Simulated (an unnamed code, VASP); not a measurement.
# Cross-check of SnC2 between VASP and the unnamed code, part 2 of 2

One calculation is typed for both programs; each brings its own data sets and cutoff. How far apart do they land? The cell is invented: As first built, before any earlier steps moved the atoms: it takes the CaC2 structure with some of its atoms replaced by other elements, volume scaled by an estimate. It may not be a known or stable phase. The cell comes out of the VASP series on this material, whose earlier steps may have relaxed, scaled or displaced it; both programs get it as it stands.

VASP 6.6.1 and the unnamed code.

So far: The structure; VASP: band structure, HSE06.

## 3. The unnamed code: band structure, HSE06

Level of this step: the unnamed code beside VASP: Kohn-Sham DFT, plane waves, HSE06 (unnamed code).

The unnamed code runs on its default PAW (the set named soft_2) files.

The same cell, functional, mesh and smearing now go to the unnamed code, which takes its cutoff from its data sets.

The input, input.yaml:

```yaml
crystal:
  lattice:
    - [1.7380881437, 1.0034856749, 3.9172199619]
    - [-1.7380881437, 1.0034856749, 3.9172199619]
    - [0.0, -2.0069713498, 3.9172199619]
  atoms:
    - { symbol: Sn, position: [0.0, 0.0, 0.0] }
    - { symbol: C, position: [0.5564020805, 0.5564020805, 0.5564020805] }
    - { symbol: C, position: [0.4435979195, 0.4435979195, 0.4435979195] }
hamiltonian:
  xc: { exchange: pbe, correlation: pbe, exx: { coeff: 0.25, omega: 0.2 } }
  pseudopotentials: { kind: paw }
kpoints:
  mp_grid: { grid: [5, 5, 5] }
  band_path:
    path:
      - [0.0, 0.0, 0.0]
      - [0.44444, 0.0, 0.0]
      - [0.5, 0.14028, -0.14028]
      - [0.66088, 0.5, 0.33912]
      - [0.38889, 0.38889, 0.38889]
      - [0.0, 0.0, 0.0]
      - [0.31574, 0.0, -0.31574]
      - [0.54826, 0.45174, 0.0]
      - [0.56435, 0.56435, 0.09352]
      - [0.61262, 0.61262, 0.27477]
      - [0.5, 0.0, 0.0]
      - [0.78958, 0.35521, 0.35521]
    npoints: 1
scf:
  occupations: { method: gaussian, width: 0.02 }
  n_extra_bands: 7
output:
  forces: true
  stress: true
  eigenvalues: true
```

The run is started by

```
dft run input.yaml --threads 4 --pin off --max-ram 9216MiB --backend cpu --events-out ev --progress --plain --runs-dir out
```

Numbers of over 12 decimals in the logs are rounded to 6 here.

The program printed:

```text
Warning: output.stress: scf.convergence.dr2_threshold = 1e-7 eV (the SCF's general default) is looser than the 3e-10 eV advised for a printed stress (1e-10 eV for each atom of the cell: 3). What an SCF threshold leaves in a stress goes as its square root, and in the free energy as the threshold itself, and one threshold admits the most on a small cell: [figures from the program's tests cut] Set scf.convergence.dr2_threshold to 3e-10 eV or tighter. The threshold is an SCF's pass mark: one that does not reach it within its budget of iterations ends unconverged, or closes short of it on a stop that the run arms, and scf.convergence.dr2_threshold's page says what that costs each kind of run
Warning: output.stress: scf.exx.energy_threshold = 1e-6 eV is looser than the 3e-8 eV advised for a stress under a hybrid functional (1e-8 eV for each atom of the cell: 3). Every SCF of the exchange loop can meet its threshold on dr2 while the loop round them stops early: no threshold on dr2 bounds what that leaves in the stress. Set scf.exx.energy_threshold to 3e-8 eV or tighter. The threshold is the loop's pass mark: a loop that does not reach it within its budget of cycles ends unconverged, and scf.exx.energy_threshold's page has the law
scf.n_extra_bands = 7 over 11 filled bands (N_el = 22.0): the run solves 18 bands
Engine: dft, x86_64-unknown-linux-gnu
Pseudopotentials: kind: paw
Pseudopotential: Sn, paw, valence charge 14, recommended cutoff 420 eV (normal), Sn.paw
Pseudopotential: C, paw, valence charge 4, recommended cutoff 420 eV (normal), C.paw
Functional definition: unnamed
  parameter a_1 = 0.25
  parameter omega_1 = 0.2/angstrom
  exchange = pbe_x + (-a_1)*pbe_x_sr(omega_1) + a_1*exact_x_sr(omega_1)
  correlation = pbe_c
Crystal: 3 atoms, lattice volume = 40.993 Å³
Basis set: ecut = 420 eV, 793 PW (Γ), exchange–correlation on 60×60×60 points (8 copies of the dense FFT grid, shifted against one another)
Bands: 18, of which v1, the nominal top of the filled ones, is band 11 counted from 1 (10 counted from 0)
Symmetry: 12 space group operations
Space group: R-3m (ITA 166), of the structure as read, at distance tolerance 3.4e-5 Å
k-points: 19 of 125
Non-local potential: Sn, projectors of the file, l = 0: 2, l = 1: 2, l = 2: 2, l = 3: 2
Non-local potential: C, projectors of the file, l = 0: 2, l = 1: 2, l = 2: 1
PAW form: soft (Blöchl's): semilocal exchange-correlation on the pseudo side does not see the compensation charge
PAW frozen core: Sn, regenerated for the run's functional, and the local potential with it (the file was generated under x = pbe(κ = 0.804, μ = 0.219515), c = pbe(β = 0.066725))
PAW frozen core: C, regenerated for the run's functional, and the local potential with it (the file was generated under x = pbe(κ = 0.804, μ = 0.219515), c = pbe(β = 0.066725))
PAW one-centre angular grid: Sn, 590 points (default); XC on 64 Gauss nodes
PAW one-centre angular grid: C, 110 points (default); XC on 64 Gauss nodes
Initial density: superposition of atomic densities (neutral atoms: chi_scale 0, normalization atom), corrected by the library's trained network
Initial wavefunctions: pseudopotential atomic-orbital guess
Functional: x = pbe(κ = 0.804, μ = 0.219515), c = pbe(β = 0.066725), warm-up for x = pbe(κ = 0.804, μ = 0.219515) + 0.25 (exact − pbe) at short range (hse, ω = 0.2 Å⁻¹), c = pbe(β = 0.066725)
SCF iter   1: F=—  HF=-6523.126550 eV  |F-HF|=—  |Δ(HF+E_count)|=         —  Δρ=2.73e-3  dr2=3.19e-3  ethr=1.77e-3  ⟨swp⟩=8.2  Hψ=1524  notcnv=0
preconditioner: auto → none  [insulator: Δε(μ)=0.375 eV  Ē_g=20.063 eV  σ=0.020 eV  W_gap=0.92  n_scr=14 (ndim 8)  ℏωp=27.2 eV  f_vac=0.001  D(μ)=2.09/eV (n_scr^D=20)]
SCF iter   2: F=—  HF=-6523.127988 eV  |F-HF|=—  |Δ(HF+E_count)|=   1.44e-3  Δρ=1.25e-3  dr2=5.08e-4  ethr=1.45e-5  ⟨swp⟩=4.9  Hψ=1010  notcnv=0  defer=15
iter 3 solved again at ethr=2.58e-8 eV; its pass at ethr=2.31e-6 eV (dr2=5.68e-6 eV) is discarded
SCF iter   3: F=—  HF=-6523.128477 eV  |F-HF|=—  |Δ(HF+E_count)|=   4.89e-4  Δρ=1.52e-4  dr2=5.58e-6  ethr=2.58e-8  ⟨swp⟩=4.2  Hψ=1554  notcnv=0  defer=2
SCF iter   4: F=—  HF=-6523.128488 eV  |F-HF|=—  |Δ(HF+E_count)|=   1.04e-5  Δρ=3.70e-5  dr2=2.71e-7  ethr=2.54e-8  ⟨swp⟩=3.2  Hψ=757  notcnv=0  defer=1
SCF iter   5: F=—  HF=-6523.128488 eV  |F-HF|=—  |Δ(HF+E_count)|=   6.71e-7  Δρ=6.97e-6  dr2=1.49e-8  ethr=1.23e-9  ⟨swp⟩=3.1  Hψ=752  notcnv=0
SCF iter   6: F=-6523.128488 eV  HF=-6523.128488 eV  |F-HF|=3.26e-9  |Δ(HF+E_count)|=   3.39e-8  Δρ=1.73e-6  dr2=7.77e-10  ethr=6.78e-11  ⟨swp⟩=3.2  Hψ=658  notcnv=0
SCF 1 converged in 6 iterations: F = -6523.128488 eV  dr2 = 7.77e-10
  greatest PAW one-centre occupation: 0.992 electrons in one spin orbital (limit 2), on the Sn atom at site 0 (counted from 0), in its partial waves of l = 2
Initial density: handed on by an earlier stage of this run
Initial wavefunctions: those handed on with the density
Functional: x = pbe(κ = 0.804, μ = 0.219515) + 0.25 (exact − pbe) at short range (hse, ω = 0.2 Å⁻¹), c = pbe(β = 0.066725)
Exchange kernel: α = 0.2500, screened, ω = 0.2000 Å⁻¹, Wigner–Seitz truncation, v(0) = 1121.7711 eV·Å³, q-mesh 5×5×5, nearest image of the exchange supercell L = 17.38 Å, pair-density grid 18×18×18, without the augmentation charges, whose exchange is taken in its separable form by FFT convolution over the k-point mesh (sized by the pseudopotential files, 20×20×30 at the most), smooth part of the exact exchange by density-matrix convolution
Frozen-core exchange: fock
iter 1 solved again at ethr=5.64e-5 eV; its pass at ethr=1.00e-1 eV (dr2=1.24e-2 eV) is discarded
SCF iter   1: F=—  HF=-6526.973490 eV  |F-HF|=—  |Δ(HF+E_count)|=         —  Δρ=8.27e-3  dr2=1.55e-2  ethr=5.64e-5  ⟨swp⟩=4.8  Hψ=1945  notcnv=0
preconditioner: auto → none  [insulator: Δε(μ)=0.534 eV  Ē_g=22.456 eV  σ=0.020 eV  W_gap=0.85  n_scr=14 (ndim 8)  ℏωp=27.2 eV  f_vac=0.000  D(μ)=1.91/eV (n_scr^D=14)]
SCF iter   2: F=—  HF=-6526.973453 eV  |F-HF|=—  |Δ(HF+E_count)|=   3.71e-5  Δρ=3.22e-3  dr2=2.43e-3  ethr=5.64e-5  ⟨swp⟩=3.0  Hψ=737  notcnv=0
SCF iter   3: F=—  HF=-6526.972877 eV  |F-HF|=—  |Δ(HF+E_count)|=   5.76e-4  Δρ=1.17e-3  dr2=3.33e-4  ethr=1.02e-5  ⟨swp⟩=3.5  Hψ=786  notcnv=0  defer=1
SCF iter   4: F=—  HF=-6526.972784 eV  |F-HF|=—  |Δ(HF+E_count)|=   9.30e-5  Δρ=1.40e-4  dr2=5.15e-6  ethr=1.45e-6  ⟨swp⟩=2.9  Hψ=620  notcnv=0  defer=1
SCF iter   5: F=-6526.972786 eV  HF=-6526.972786 eV  |F-HF|=1.60e-7  |Δ(HF+E_count)|=   2.32e-6  Δρ=4.28e-5  dr2=3.89e-7  ethr=2.03e-8  ⟨swp⟩=4.1  Hψ=869  notcnv=0
SCF 2 stopped early in 5 iterations: F = -6526.972786 eV  dr2 = 3.89e-7
  Residual-converged pass: ⟨swp⟩=3.8  Hψ=752  notcnv=0  max |occ|·‖R‖ = 6.6e-6 eV (tolerance 6.7e-6 eV)  dr2=3.90e-7  dr2_onsite=5.96e-8  max |Δocc| = 3.5e-10
  greatest PAW one-centre occupation: 0.993 electrons in one spin orbital (limit 2), on the Sn atom at site 0 (counted from 0), in its partial waves of l = 2
hybrid outer 1: dexx = +5.631e-3 eV, tail = 3.00e-5 eV
Exchange kernel: α = 0.2500, screened, ω = 0.2000 Å⁻¹, Wigner–Seitz truncation, v(0) = 1121.7711 eV·Å³, q-mesh 5×5×5, nearest image of the exchange supercell L = 17.38 Å, pair-density grid 18×18×18, without the augmentation charges, whose exchange is taken in its separable form by FFT convolution over the k-point mesh (sized by the pseudopotential files, 20×20×30 at the most), smooth part of the exact exchange by density-matrix convolution
Frozen-core exchange: fock
SCF iter   1: F=—  HF=-6526.972736 eV  |F-HF|=—  |Δ(HF+E_count)|=         —  Δρ=4.74e-5  dr2=6.92e-7  ethr=6.82e-7  ⟨swp⟩=4.2  Hψ=835  notcnv=0
preconditioner: auto → none  [insulator: Δε(μ)=0.525 eV  Ē_g=22.445 eV  σ=0.020 eV  W_gap=0.83  n_scr=14 (ndim 8)  ℏωp=27.2 eV  f_vac=0.000  D(μ)=1.70/eV (n_scr^D=14)]
SCF iter   2: F=—  HF=-6526.972736 eV  |F-HF|=—  |Δ(HF+E_count)|=   1.41e-7  Δρ=1.53e-5  dr2=4.39e-8  ethr=3.02e-9  ⟨swp⟩=4.1  Hψ=750  notcnv=0  defer=1
SCF iter   3: F=—  HF=-6526.972736 eV  |F-HF|=—  |Δ(HF+E_count)|=   2.27e-8  Δρ=5.07e-6  dr2=7.25e-9  ethr=1.91e-10  ⟨swp⟩=3.8  Hψ=826  notcnv=0  defer=1
SCF iter   4: F=-6526.972736 eV  HF=-6526.972736 eV  |F-HF|=1.80e-9  |Δ(HF+E_count)|=  8.77e-10  Δρ=2.36e-6  dr2=2.49e-9  ethr=3.25e-11  ⟨swp⟩=3.5  Hψ=767  notcnv=0  defer=3
SCF 3 converged in 4 iterations: F = -6526.972736 eV  dr2 = 2.49e-9
  Residual-converged pass: ⟨swp⟩=4.0  Hψ=814  notcnv=0  max |occ|·‖R‖ = 2.5e-7 eV (tolerance 2.7e-7 eV)  dr2=2.51e-9  dr2_onsite=1.38e-10  max |Δocc| = 6.3e-14
hybrid outer 2: dexx = +2.084e-7 eV, tail = 9.83e-9 eV, Δε = 2.37e-3 eV (about 7.16e-5 eV left of the loop's levels), ΔF = 3.41e-3 eV/Å (tail 3.42e-4)
NSCF: frozen V_eff on 12 k-points
hybrid SCF converged: 2 outer / 9 inner (+6 warm-up), last move |dexx| = 2.08e-7 eV, tail = 9.83e-9 eV
Stability not checked: this state was not tested for a lower state beside it, because the functional holds exact exchange (a hybrid, or Hartree-Fock), whose exchange loop this test does not read (fock_operator; see scf.lower_state_search)
Free energy (F): -6526.972736 eV
Frozen-core exchange: fock
Harris-Foulkes:  -6526.972736 eV  (|F-HF|=1.80e-9)
Internal energy: -6526.972395 eV  (E = F + TS)
E sigma→0 (E₀):  -6526.972565 eV
Entropy (-TS):   -0.000341 eV (-0.114 meV/atom)
Fermi energy:    9.691785 eV
--- Per-component energies (eV) ---
  E_band       = -105.367167
  E_kinetic    = 358.563873
  E_local      = -1024.530438  (includes V_loc(G=0)·N_el)
  E_nonlocal   = 21.445645
  E_hartree    = 580.836256
  E_xc         = -375.929510
  E_vxc        = -169.702734  (∫ρ·V_xc dr)
  E_exx        = -53.753345  (= α·E_x^exact, valence–valence)
  E_paw        = -4387.760267  (= ΣΔE_a)
  E_vpaw       = -345.309199  (= ΣTr[D̂ρ^β])
  E_aug_tail   = 0.000012  (compensation charges beyond the density's cutoff)
  E_ewald      = -1646.070107
  E_core_change = 0.225484  (= ΣΔE_core)
  E_smearing   = -0.000341  (= −TS)
  E_closure    = 0.000001  (closes the sum)
  Σ components = -6526.972736   (vs F -6526.972736, Δ=-1.82e-12)
--- Forces (eV/Å), atoms counted from 1 ---
  atom   1  Sn    -0.00000000     0.00000000    -0.00000000
  atom   2  C      0.00000000     0.00000000    -0.66271617
  atom   3  C     -0.00000000     0.00000000     0.66271617
  max |Σ_I F_I| component: 1.11e-16 eV/Å
--- Stress (GPa, compression-positive) ---
       -4.338035      -0.000000      -0.000000
       -0.000000      -4.338035       0.000000
       -0.000000       0.000000      -5.094449
  P = ⅓ Tr σ = -4.5902 GPa (-45.902 kbar)
--- Band table (eV; the first three rows and the last of 19) ---
  k-point 0: bands = [... 7 lower, 1.8938, 6.8761, 6.8761, 13.8255, 13.8255, 14.0795, 16.0562, 17.7841, ... 3 higher]
  k-point 1: bands = [... 7 lower, 2.5984, 5.6009, 6.8378, 11.2350, 12.0269, 13.5791, 16.4015, 18.8519, ... 3 higher]
  k-point 2: bands = [... 7 lower, 3.3289, 3.8771, 6.8735, 9.3587, 10.2030, 12.0531, 15.5943, 18.5942, ... 3 higher]
  k-point 18: bands = [... 7 lower, 4.8562, 6.2206, 6.6617, 9.6781, 12.5839, 14.6921, 16.4233, 16.5254, ... 3 higher]
```

The job ended after 27 s (4 threads of Intel Xeon Platinum 8375C at 2.90GHz (Ice Lake), shared host; peak memory 0.99 GiB; 95 s of CPU time).

## 4. Differences

Known differences besides the PAW data sets themselves: exact exchange at q = 0 is treated differently, which shows on coarse meshes; VASP keeps PBE cores, the unnamed code makes them for the functional; the cutoff is 420 eV in the unnamed code and 520 eV in VASP; VASP takes a coarser grid for exact exchange (PRECFOCK = Fast). Total energies have different zeros and are not compared.

Forces (eV/Å; atoms numbered as in POSCAR):

```
atom       unnamed x, y, z          VASP x, y, z
 Sn1   0.000, 0.000, 0.000   0.000, 0.000, 0.000
  C2  0.000, 0.000, -0.663  0.000, 0.000, -0.578
  C3   0.000, 0.000, 0.663   0.000, 0.000, 0.578
```

The forces differ by 40 meV/Å r.m.s., which is 14.7 % of the r.m.s. force of 0.27 eV/Å (both taken over all components). Levels from 3 eV below to 2 eV above the Fermi level differ by 4 meV r.m.s. and 8 meV at most; each VASP level is matched to the nearest of the unnamed code, which flatters the figure a little.

## 5. What moves the difference

The difference is large enough to ask for its cause, so further runs change the set-up of one program at a time, as the table lists.

```
                                        run  r.m.s. force difference (% of the r.m.s. force)
                                   as above                                               15
         cores kept as stored, as VASP does                                               17
norm-conserving potentials (cutoff 1116 eV)                                               20
```

Wall times of the further runs, in the table's order: the unnamed code 25 s and the unnamed code 2 min, on 4 threads of Intel Xeon Platinum 8375C at 2.90GHz (Ice Lake), shared host.

## 6. Results

```
r.m.s. force difference (band structure, HSE06) : 15 % of the r.m.s. force
```

The r.m.s. force difference is 15 % of the r.m.s. force (band structure, HSE06), beyond the 3 % picked in this series as the mark of a large difference. For band structure, HSE06: no further run halves the r.m.s. force difference; only the unnamed code's side was varied. 1 further run on this material is not shown. How closely two codes agree says nothing of how well the functional describes the real material.

[Lines on the potential files, build, host, timing and source positions are cut from VASP's logs without a mark.]

[Logs are printed without paths, hosts, clocks, repeated set-up lines and the standing remarks that a program may print on its own settings, such as how far it seeks lower states.]

[Hosts, paths, dates, database ids (printed as entryN), source tags and the programs' standing remarks are cut or masked in the printed files.]
